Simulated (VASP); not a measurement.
# Cu3Sn (Fm-3m) in VASP: single point with r2SCAN

Aim: the single point of Cu3Sn with r2SCAN.

Everything below comes from runs of VASP 6.6.1. Logs are shortened: lines on timing, memory, paths and dates and some standing lists are left out, and cuts for length are marked.

## Step 1: The cell of the first run

The structure is cubic, space group Fm-3m (No. 225). Conventional cell: a = 6.052 Å, b = 6.052 Å, c = 6.052 Å, α = 90.00°, β = 90.00°, γ = 90.00°. Cu (site symmetry m-3m) has 8 Cu at 2.62 Å and 6 Sn at 3.03 Å within 3.5 Å. Within 3.5 Å of Cu (site symmetry -43m) lie 10 Cu at 2.62 to 3.03 Å and 4 Sn at 2.62 Å. Within 3.5 Å of Sn (site symmetry m-3m) lie 14 Cu at 2.62 to 3.03 Å.

## Step 2: Single point, r2SCAN

The input, POSCAR:

```
Cu3Sn
1.0
    0.0000000000      3.0260998909      3.0260998909
    3.0260998909      0.0000000000      3.0260998909
    3.0260998909      3.0260998909      0.0000000000
Cu Sn
3 1
Direct
    0.5000000000      0.5000000000      0.5000000000
    0.7500000000      0.7500000000      0.7500000000
    0.2500000000      0.2500000000      0.2500000000
    0.0000000000      0.0000000000      0.0000000000
```

The input, INCAR.step1:

```
PREC = Accurate ; ENCUT = 660
ISMEAR = 0 ; SIGMA = 0.1
LREAL = F ; LASPH = T
NELM = 120 ; NBANDS = 32
GGA = PE ; ALGO = Normal
EDIFF = 1E-5 ; LWAVE = T
LCHARG = F ; GGA_COMPAT = F
```

The input, INCAR.step2:

```
PREC = Accurate ; ENCUT = 660
EDIFF = 1E-6 ; ISMEAR = 0
SIGMA = 0.1 ; LREAL = F
LASPH = T ; NELM = 120
ALGO = Normal ; ISIF = 2
LWAVE = F ; LCHARG = T
METAGGA = R2SCAN ; LMIXTAU = T
LELF = T ; LVHAR = T
NBANDS = 32 ; ISTART = 1
GGA_COMPAT = F
```

The input, KPOINTS:

```
Automatic mesh
0
Gamma
  12 12 12
```

Potentials or basis: VASP PAW PBE potentials, release 64 (Cu, Sn_d).

Launch:

```bash
> cat potpaw_PBE.64/Cu/POTCAR potpaw_PBE.64/Sn_d/POTCAR > POTCAR
> cp INCAR.step1 INCAR
> mpirun -np 1 vasp_std > vasp.out
> cp INCAR.step2 INCAR
> mpirun -np 1 vasp_std > vasp.out
```

OUTCAR:

```text
PREC = Accurate
   ENCUT = 660
   EDIFF = 1E-6
   ISMEAR = 0
   LREAL = F
   LASPH = T
   NELM = 120
   ISIF = 2
   METAGGA = R2SCAN
   ISTART = 1

 ion  position               nearest neighbor table
   1  0.500  0.500  0.500-   2 2.62   3 2.62   3 2.62   3 2.62   3 2.62   2 2.62   2 2.62   2 2.62
                             4 3.03   4 3.03   4 3.03   4 3.03   4 3.03   4 3.03
   2  0.750  0.750  0.750-   1 2.62   4 2.62   1 2.62   1 2.62   1 2.62   4 2.62   4 2.62   4 2.62

   3  0.250  0.250  0.250-   1 2.62   4 2.62   4 2.62   4 2.62   4 2.62   1 2.62   1 2.62   1 2.62

   4  0.000  0.000  0.000-   2 2.62   3 2.62   2 2.62   2 2.62   2 2.62   3 2.62   3 2.62   3 2.62
                             1 3.03   1 3.03   1 3.03   1 3.03   1 3.03   1 3.03

  LATTYP: Found a face centered cubic cell.
 ALAT       =     6.0521997818

  Lattice vectors:

 A1 = (   0.0000000000,   3.0260998909,   3.0260998909)
 A2 = (   3.0260998909,   0.0000000000,   3.0260998909)
 A3 = (   3.0260998909,   3.0260998909,   0.0000000000)

Analysis of symmetry for initial positions (statically):
=====================================================================
 Subroutine PRICEL returns:
 Original cell was already a primitive cell.

 Routine SETGRP: Setting up the symmetry group for a
 face centered cubic supercell.

 Subroutine GETGRP returns: Found 48 space group operations
 (whereof 48 operations were pure point group operations)
 out of a pool of 48 trial point group operations.

The static configuration has the point symmetry O_h .

Analysis of symmetry for dynamics (positions and initial velocities):
=====================================================================
 Subroutine PRICEL returns:
 Original cell was already a primitive cell.

 Routine SETGRP: Setting up the symmetry group for a
 face centered cubic supercell.

 Subroutine GETGRP returns: Found 48 space group operations
 (whereof 48 operations were pure point group operations)
 out of a pool of 48 trial point group operations.

The dynamic configuration has the point symmetry O_h .

 Subroutine INISYM returns: Found 48 space group operations
 (whereof 48 operations are pure point group operations),
 and found     1 'primitive' translations

----------------------------------------------------------------------------------------

                                     Primitive cell

  volume of cell :      55.4217

  direct lattice vectors                    reciprocal lattice vectors
     0.000000000  3.026099891  3.026099891    -0.165229179  0.165229179  0.165229179
     3.026099891  0.000000000  3.026099891     0.165229179 -0.165229179  0.165229179
     3.026099891  3.026099891  0.000000000     0.165229179  0.165229179 -0.165229179

  length of vectors
     4.279551507  4.279551507  4.279551507     0.286185333  0.286185333  0.286185333

  position of ions in fractional coordinates (direct lattice)
     0.500000000  0.500000000  0.500000000
     0.750000000  0.750000000  0.750000000
     0.250000000  0.250000000  0.250000000
     0.000000000  0.000000000  0.000000000

  ion indices of the primitive-cell ions
   primitive index   ion index
                 1           1
                 2           2
                 3           3
                 4           4

----------------------------------------------------------------------------------------

 KPOINTS: Automatic mesh

Automatic generation of k-mesh.
 Grid dimensions read from file:
 generate k-points for:   12   12   12

 Generating k-lattice:

  Cartesian coordinates                     Fractional coordinates (reciprocal lattice)
    -0.013769098  0.013769098  0.013769098     0.083333333  0.000000000  0.000000000
     0.013769098 -0.013769098  0.013769098     0.000000000  0.083333333  0.000000000
     0.013769098  0.013769098 -0.013769098     0.000000000  0.000000000  0.083333333

  Length of vectors
     0.023848778  0.023848778  0.023848778

  Shift w.r.t. Gamma in fractional coordinates (k-lattice)
     0.000000000  0.000000000  0.000000000

 Subroutine IBZKPT returns following result:
 ===========================================

 Found     72 irreducible k-points:

 Following reciprocal coordinates:
            Coordinates               Weight
  0.000000  0.000000  0.000000      1.000000
  0.083333  0.000000  0.000000      8.000000
  0.166667  0.000000  0.000000      8.000000
  0.250000  0.000000  0.000000      8.000000
  0.333333  0.000000  0.000000      8.000000
  0.416667  0.000000  0.000000      8.000000
[... 16 lines left out ...]
  0.500000  0.166667  0.000000     24.000000
 -0.416667  0.166667  0.000000     24.000000
 [... further k-points ...]
   k-points           NKPTS =     72   k-points in BZ     NKDIM =     72   number of bands    NBANDS=     32
   number of dos      NEDOS =    301   number of ions     NIONS =      4
   total plane-waves  NPLWV =  46656
   dimension x,y,z NGX =    36 NGY =   36 NGZ =   36
   dimension x,y,z NGXF=    72 NGYF=   72 NGZF=   72
   ions per type =               3   1
   NGX,Y,Z   is equivalent  to a cutoff of  13.98, 13.98, 13.98 a.u.
   NGXF,Y,Z  is equivalent  to a cutoff of  27.97, 27.97, 27.97 a.u.
 SYSTEM =  unknown system
   PREC   = accura    normal or accurate (medium, high low for compatibility)
   ISTART =      1    job   : 0-new  1-cont  2-samecut
   ICHARG =      0    charge: 1-file 2-atom 10-const
   ISPIN  =      1    spin polarized calculation?
   LNONCOLLINEAR =      F non collinear calculations
   LSORBIT =      F    spin-orbit coupling
   LASPH  =      T    aspherical Exc in radial PAW
   ENCUT  =  660.0 eV  48.51 Ry    6.96 a.u.   8.96  8.96  8.96*2*pi/ulx,y,z
   NELM   =    120;   NELMIN=  2; NELMDL=  0     # of ELM steps
   EDIFF  = 0.1E-05   stopping-criterion for ELM
   LREAL  =      F    real-space projection
   EDIFFG = 0.1E-04   stopping-criterion for IOM
   NSW    =      0    number of steps for IOM
   IBRION =     -1    ionic relax: 0-MD 1-quasi-New 2-CG
   NFREE  =      0    steps in history (QN), initial steepest desc. (CG)
   ISIF   =      2    stress and relaxation
   ISYM   =      2    0-nonsym 1-usesym 2-fastsym
   POTIM  = 0.5000    time-step for ionic-motion
   TEBEG  =    0.0;   TEEND  =   0.0 temperature during run
   PSTRESS=    0.0 pullay stress
   NELECT =      47.0000    total number of electrons
   NUPDOWN=      -1.0000    fix difference up-down
   EMIN   =  10.00;   EMAX   =-10.00  energy-range for DOS
   EFERMI =   0.00;   METHOD = LEGACY
   ISMEAR =     0;   SIGMA  =   0.10  broadening in eV -4-tet -1-fermi 0-gaus
   EFERMI_NEDOS =   21; number of points for ismear=-14 and -15
   IALGO  =     38    algorithm
   IMIX   =      4    mixing-type and parameters
     AMIX     =   0.40;   BMIX     =  1.00
     AMIX_MAG =   1.60;   BMIX_MAG =  1.00
  volume/ion in A,a.u.               =      13.86        93.50
  Fermi-wavevector in a.u.,A,eV,Ry     =   1.549581  2.928283 32.670313  2.401200
  Thomas-Fermi vector in A             =   2.654367
   LORBIT       =      0    0 simple, 1 ext, 2 COOP (PROOUT), +10 PAW based schemes
   METAGGA = R2SCAN    functional components
   LHFCALC =     F    Hartree Fock is set to
   AEXX    =    0.0000 exact exchange contribution
   IVDW    =     0    specifies the selected vdW correction
   LEPSILON=     F    determine dielectric tensor
   LRPA    =     F    only Hartree local field effects (RPA)
 non-spin polarized calculation
 Gauss-broadening in eV      SIGMA  =   0.10
  energy-cutoff  :      660.00
  volume of cell :       55.42
 maximum number of plane-waves:      2159
   NGX = 17   NGY = 17   NGZ = 17

 number of electron      47.0000015 magnetization

 Free energy of the ion-electron system (eV)
  ---------------------------------------------------
  ext. energy  EPLUGINS =         0.00000000
  ---------------------------------------------------
  free energy    TOTEN  =       -56.89414863 eV

  energy without entropy =      -56.89040970  energy(sigma->0) =      -56.89227917

 E-fermi :   9.6328     XC(G=0): -13.5173

 val. band max:        9.5662913880   @ k =   0.2500   0.1667   0.0000
 cond. band min:       9.6561575659   @ k =  -0.3333   0.0833   0.0000
 fundamental gap:      0.0898661779
 Fermi energy:         9.6328115293

 k-point     1 :       0.0000    0.0000    0.0000
  band No.  band energies     occupation
      1     -12.9040      2.00000
      2     -12.9040      2.00000
      3     -12.9040      2.00000
      4     -12.8412      2.00000
      5     -12.8412      2.00000
      6      -2.6256      2.00000
[... 24 lines left out ...]
     31      15.1249      0.00000
     32      15.1249      0.00000

 k-point     2 :       0.0833    0.0000    0.0000
  band No.  band energies     occupation
      1     -12.9039      2.00000
      2     -12.9032      2.00000
      3     -12.9032      2.00000
      4     -12.8410      2.00000
      5     -12.8410      2.00000
      6      -2.5357      2.00000
[... 24 lines left out ...]
     31      15.0083      0.00000
     32      15.6302      0.00000

 k-point     3 :       0.1667    0.0000    0.0000
  band No.  band energies     occupation
      1     -12.9038      2.00000
      2     -12.9010      2.00000
      3     -12.9010      2.00000
      4     -12.8403      2.00000
      5     -12.8403      2.00000
      6      -2.2689      2.00000
[... 24 lines left out ...]
     31      15.1946      0.00000
     32      17.5664      0.00000

 k-point     4 :       0.2500    0.0000    0.0000
  band No.  band energies     occupation
      1     -12.9037      2.00000
      2     -12.8983      2.00000
      3     -12.8983      2.00000
      4     -12.8391      2.00000
      5     -12.8391      2.00000
      6      -1.8348      2.00000
[... 24 lines left out ...]
     31      16.0836      0.00000
     32      19.8869      0.00000

 k-point     5 :       0.3333    0.0000    0.0000
  band No.  band energies     occupation
      1     -12.9037      2.00000
      2     -12.8958      2.00000
      3     -12.8958      2.00000
      4     -12.8377      2.00000
      5     -12.8377      2.00000
      6      -1.2594      2.00000
[... 584 lines left out ...]
     31      18.5558      0.00000
     32      20.9159      0.00000

 k-point    22 :       0.4167    0.1667    0.0000
  band No.  band energies     occupation
      1     -12.9063      2.00000
      2     -12.8930      2.00000
      3     -12.8905      2.00000
      4     -12.8424      2.00000
      5     -12.8336      2.00000
      6      -0.7706      2.00000
[... 24 lines left out ...]
     31      19.7532      0.00000
     32      21.8078      0.00000

 k-point    23 :       0.5000    0.1667    0.0000
  band No.  band energies     occupation
      1     -12.9038      2.00000
      2     -12.8936      2.00000
      3     -12.8899      2.00000
      4     -12.8407      2.00000
      5     -12.8339      2.00000
      6      -0.2053      2.00000
[... 24 lines left out ...]
     31      20.0097      0.00000
     32      21.1657      0.00000

 k-point    24 :      -0.4167    0.1667    0.0000
  band No.  band energies     occupation
      1     -12.9017      2.00000
      2     -12.8949      2.00000
      3     -12.8905      2.00000
      4     -12.8389      2.00000
      5     -12.8354      2.00000
      6      -0.0896      2.00000
[... 24 lines left out ...]
     31      18.2743      0.00000
     32      22.7021      0.00000

 [... further k-points ...]

------------------------ aborting loop because EDIFF is reached ----------------------------------------

  FORCE on cell =-STRESS in cart. coord.  units (eV):
  Direction    XX          YY          ZZ          XY          YZ          ZX
  --------------------------------------------------------------------------------------
  -------------------------------------------------------------------------------------
  Total        0.7823311      0.7823311      0.7823311      0.0000000      0.0000000      0.0000000
  in kB       22.6162926     22.6162926     22.6162926      0.0000000      0.0000000      0.0000000
  external PRESSURE =      22.6162926 kB  Pullay stress =       0.0000000 kB

 VOLUME and BASIS-vectors are now :
 -----------------------------------------------------------------------------
  energy-cutoff  :      660.00
  volume of cell :       55.42
      direct lattice vectors                 reciprocal lattice vectors
     0.000000000  3.026099891  3.026099891    -0.165229179  0.165229179  0.165229179
     3.026099891  0.000000000  3.026099891     0.165229179 -0.165229179  0.165229179
     3.026099891  3.026099891  0.000000000     0.165229179  0.165229179 -0.165229179

 POSITION                                       TOTAL-FORCE (eV/Angst)
 -----------------------------------------------------------------------------------
      3.02610      3.02610      3.02610         0.000000     -0.000000      0.000000
      4.53915      4.53915      4.53915        -0.000000     -0.000000     -0.000000
      1.51305      1.51305      1.51305         0.000000      0.000000      0.000000
      0.00000      0.00000      0.00000         0.000000     -0.000000      0.000000
 -----------------------------------------------------------------------------------
    total drift:                                0.000000      0.000000      0.000000

  FREE ENERGIE OF THE ION-ELECTRON SYSTEM (eV)
  ---------------------------------------------------
  free  energy   TOTEN  =       -56.8941486289 eV

  energy  without entropy=      -56.8904097036  energy(sigma->0) =      -56.89227917
```

Run time: 16 min. Hardware: 1 thread of Oxide Virtual Turin-like, shared host; peak memory 0.29 GiB.

What came out:

- Free energy: -56.8941 eV
- Pressure: 2.3 GPa
- Band gap on the k mesh: zero (an odd number of electrons rules out a gap without spin polarisation)

Levels at points of the mesh, in eV from the Fermi level:
```tsv
k point	band 21	band 22	band 23	band 24	band 25	band 26	band 27	band 28
(0.00, 0.00, 0.00)	-2.85	2.17	2.36	2.36	2.36	3.52	3.52	3.52
(0.50, 0.00, 0.00)	-2.83	-2.64	1.30	1.30	1.77	2.35	2.35	4.03
(0.50, 0.50, 0.00)	-2.78	-2.77	-2.70	-2.70	0.63	1.41	10.26	10.26
```

Caveat: the PAW data sets were made with another functional, which shifts forces and pressure a little; spin-orbit coupling is left out, which moves the levels of the heavy elements.

The gap in the log of VASP goes by the Fermi energy; the results here count the filled bands.